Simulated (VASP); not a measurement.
# K2NaCl3 (P-3m1) in VASP: settings compared, part 2 of 2

VASP 6.6.1.

**5. Relaxation of cell and atoms, BLYP+D3(BJ)**

This run uses another cell than the first one, of 27.87 Å³/atom, 1.045 times its volume.

INCAR reads:

```
PREC = Accurate
ENCUT = 600
EDIFF = 1E-6
ISMEAR = 0
SIGMA = 0.01
LREAL = F
LASPH = T
NELM = 60
ALGO = Normal
ISIF = 3
LWAVE = F
LCHARG = F
GGA = B5
ALDAX = 1.0
AGGAX = 1.0
AGGAC = 1.0
ALDAC = 0.0
IVDW = 12
VDW_S6 = 1.0
VDW_S8 = 2.6996
VDW_A1 = 0.4298
VDW_A2 = 4.2359
IBRION = 2
NSW = 100
EDIFFG = -0.01
```

KPOINTS reads:

```
Automatic mesh
0
Gamma
  6 6 2
```

POSCAR reads:

```
K2NaCl3
1.0
    4.2739730000      0.0000000000      0.0000000000
   -2.1369865000      3.7013691931      0.0000000000
    0.0000000000      0.0000000000     10.5706740000
K Na Cl
2 1 3
Direct
    0.3333333333      0.6666666667      0.6790200000
    0.6666666667      0.3333333333      0.3209800000
    0.0000000000      0.0000000000      0.0000000000
    0.3333333333      0.6666666667      0.1429900000
    0.6666666667      0.3333333333      0.8570100000
    0.0000000000      0.0000000000      0.5000000000
```

On the command line:

```
$ cat potpaw_PBE.64/K_sv/POTCAR potpaw_PBE.64/Na_pv/POTCAR potpaw_PBE.64/Cl/POTCAR > POTCAR
$ mpirun -np 1 vasp_std > vasp.out
```

Wall time 14 min (1 thread of Oxide Virtual Turin-like, shared host); peak memory 0.35 GiB.

The run converged. Its results:

```yaml
Free_energy: -21.9380 eV
Relaxed_volume: 26.70 Å³/atom
Relaxed_cell: a = 4.200 Å, b = 4.200 Å, c = 10.488 Å, α = 90.00°, β = 90.00°, γ = 120.00°
Space_group_after_relaxing_to_0.05_Å: P-3m1 (No. 164)
Energy_gained_by_relaxing: 3.6 meV/atom
Ionic_steps: 9
Pressure_after_relaxing: 0.0 GPa
Band_gap_on_the_k_mesh: 5.27 eV, direct
Dispersion_energy_per_atom: -0.483 eV
```

The path:
| step | energy change (eV) | largest force (eV/Å) | pressure (GPa) | volume (Å³) |
| --- | --- | --- | --- | --- |
| 1 | 0.0000 | 0.0581 | -0.89 | 167.22 |
| 2 | -0.0157 | 0.0592 | -0.43 | 163.49 |
| 3 | -0.0197 | 0.0599 | 0.12 | 159.62 |
| 4 | -0.0200 | 0.0598 | 0.02 | 160.32 |
| 5 | -0.0205 | 0.0466 | 0.01 | 160.31 |
| 6 | -0.0212 | 0.0278 | 0.00 | 160.28 |
| 7 | -0.0213 | 0.0324 | 0.00 | 160.27 |
| 8 | -0.0214 | 0.0198 | 0.00 | 160.25 |
| 9 | -0.0215 | 0.0017 | 0.00 | 160.22 |

Final structure:
```
K Na Cl
1.0
     4.19999    0.00000    0.00000
    -2.09999    3.63729    0.00000
     0.00000    0.00000   10.48783
K Na Cl
2 1 3
Direct
  0.33333 0.66667 0.67973
  0.66667 0.33333 0.32027
  0.00000 0.00000 0.00000
  0.33333 0.66667 0.14068
  0.66667 0.33333 0.85932
  0.00000 0.00000 0.50000
```

Levels at points of the mesh, in eV from the valence-band top:
```tsv
k point	band 21	band 22	band 23	band 24	band 25	band 26
(0.00, 0.00, 0.00)	-0.02	-0.02	0.00	5.27	7.13	7.27
(0.50, 0.00, 0.00)	-0.33	-0.28	-0.25	6.59	7.58	7.98
(0.00, 0.00, 0.50)	-0.12	-0.10	-0.10	5.94	6.01	7.55
(0.50, 0.00, 0.50)	-0.39	-0.28	-0.22	6.77	7.47	7.69
```

Caveat: the PAW data sets were made with another functional, which shifts forces and pressure a little.

**6. Relaxation of cell and atoms, PBEsol**

This run uses another cell than the first one, of 27.87 Å³/atom, 1.045 times its volume.

INCAR reads:

```
SYSTEM = K2NaCl3
ALGO     = Normal         ! electronic algorithm
EDIFF    = 1E-7           ! SCF threshold, eV
EDIFFG   = -0.01          ! ionic threshold
ENCUT    = 600            ! plane-wave cutoff, eV
GGA      = PS             ! functional
IBRION   = 2              ! ionic algorithm
ISIF     = 3              ! what is computed and relaxed
ISMEAR   = 0              ! smearing method
LASPH    = .True.         ! aspherical terms in the spheres
LCHARG   = .False.        ! write CHGCAR
LREAL    = .False.        ! projectors in reciprocal space
LWAVE    = .False.        ! write WAVECAR
NELM     = 80             ! most SCF steps
NSW      = 100            ! ionic steps
PREC     = Accurate       ! precision mode
SIGMA    = 0.01           ! smearing width, eV
```

KPOINTS reads:

```
k-points
0
Gamma
  6 6 2
  0 0 0
```

POSCAR is that of step 5.

Potentials or basis: VASP PAW PBE potentials, release 64 (K_sv, Na_pv, Cl).

On the command line:

```
$ cat potpaw_PBE.64/K_sv/POTCAR potpaw_PBE.64/Na_pv/POTCAR potpaw_PBE.64/Cl/POTCAR > POTCAR
$ mpirun -np 1 vasp_std > vasp.out
```

Run time: 11 min. Hardware: 1 thread of Oxide Virtual Turin-like, shared host; peak memory 0.34 GiB.

It converged, with:

| Item | Value |
| --- | --- |
| Free energy | -20.9582 eV |
| Relaxed volume | 27.52 Å³/atom |
| Relaxed cell | a = 4.256 Å, b = 4.256 Å, c = 10.525 Å, α = 90.00°, β = 90.00°, γ = 120.00° |
| Space group after relaxing (to 0.05 Å) | P-3m1 (No. 164) |
| Energy gained by relaxing | 0.4 meV/atom |
| Ionic steps | 9 |
| Pressure after relaxing | 0.0 GPa |
| Largest force after relaxing | 0.005 eV/Å |
| Band gap on the k mesh | 4.97 eV, direct |

Forces in eV/Å, atoms in the order of the input:
```
K    0.000  0.000  0.003
K    0.000  0.000 -0.003
Na   0.000  0.000  0.000
Cl   0.000  0.000  0.005
Cl   0.000  0.000 -0.005
Cl   0.000  0.000  0.000
```

Step by step:
| step | energy change (eV) | largest force (eV/Å) | pressure (GPa) | volume (Å³) |
| --- | --- | --- | --- | --- |
| 1 | 0.0000 | 0.0281 | -0.26 | 167.22 |
| 2 | -0.0015 | 0.0248 | -0.13 | 166.12 |
| 3 | -0.0020 | 0.0209 | 0.02 | 164.87 |
| 4 | -0.0020 | 0.0211 | 0.01 | 164.97 |
| 5 | -0.0020 | 0.0172 | 0.01 | 164.98 |
| 6 | -0.0022 | 0.0108 | 0.01 | 165.03 |
| 7 | -0.0022 | 0.0164 | 0.00 | 165.12 |
| 8 | -0.0022 | 0.0115 | 0.00 | 165.08 |
| 9 | -0.0023 | 0.0055 | 0.00 | 165.10 |

Final structure:
```cif
data_structure
_symmetry_space_group_name_H-M 'P 1'
_symmetry_Int_Tables_number 1
_cell_length_a 4.2558
_cell_length_b 4.2558
_cell_length_c 10.5255
_cell_angle_alpha 90.000
_cell_angle_beta 90.000
_cell_angle_gamma 120.000
_cell_volume 165.10
loop_
_atom_site_label
_atom_site_type_symbol
_atom_site_fract_x
_atom_site_fract_y
_atom_site_fract_z
_atom_site_occupancy
K1 K 0.33333 0.66667 0.67789 1
K2 K 0.66667 0.33333 0.32211 1
Na1 Na 0.00000 0.00000 0.00000 1
Cl1 Cl 0.33333 0.66667 0.14376 1
Cl2 Cl 0.66667 0.33333 0.85624 1
Cl3 Cl 0.00000 0.00000 0.50000 1
```

Levels at points of the mesh, in eV from the valence-band top:
| k point | band 19 | band 20 | band 21 | band 22 | band 23 | band 24 | band 25 | band 26 | band 27 |
| --- | --- | --- | --- | --- | --- | --- | --- | --- | --- |
| (0.00, 0.00, 0.00) | -0.28 | -0.28 | -0.03 | -0.03 | 0.00 | 4.97 | 6.80 | 6.95 | 7.87 |
| (0.50, 0.00, 0.00) | -0.54 | -0.35 | -0.34 | -0.29 | -0.25 | 6.48 | 7.35 | 7.71 | 7.99 |
| (0.00, 0.00, 0.50) | -0.28 | -0.13 | -0.13 | -0.11 | -0.11 | 5.61 | 5.74 | 7.26 | 7.72 |
| (0.50, 0.00, 0.50) | -0.52 | -0.49 | -0.39 | -0.28 | -0.23 | 6.65 | 7.32 | 7.37 | 8.10 |

Caveat: the PAW data sets were made with another functional, which shifts forces and pressure a little.

**7. Overview**

```tsv
task	level	cell	cutoff (eV)	gap on the mesh (eV)	pressure (GPa)	relaxed volume (Å³/atom)	largest force (eV/Å)
single point	BLYP+D3(BJ)	a = 4.200, b = 4.200, c = 10.471 Å, angles 90.0, 90.0, 120.0°, 6 atoms	520	5.27	0.0	-	0.01
single point	PBEsol	a = 4.251, b = 4.251, c = 10.514 Å, angles 90.0, 90.0, 120.0°, 6 atoms	520	4.99	0.0	-	0.01
single point	r2SCAN	a = 4.273, b = 4.273, c = 10.589 Å, angles 90.0, 90.0, 120.0°, 6 atoms	520	5.78	-0.1	-	0.01
relaxation of cell and atoms	BLYP+D3(BJ)	relaxed from a = 4.274, b = 4.274, c = 10.571 Å, angles 90.0, 90.0, 120.0°, 6 atoms	600	5.27	0.0	26.70	-
relaxation of cell and atoms	PBEsol	relaxed from a = 4.274, b = 4.274, c = 10.571 Å, angles 90.0, 90.0, 120.0°, 6 atoms	600	4.97	0.0	27.52	0.01
```

Alike in all rows: potentials or basis VASP PAW PBE potentials, release 64 (K_sv, Na_pv, Cl); no spin polarisation; k mesh 6 × 6 × 2; smearing gaussian 0.01 eV.

Caveats: the PAW data sets were made with another functional, which shifts forces and pressure a little.

Absolute energies hang on the potentials; compare differences alone.
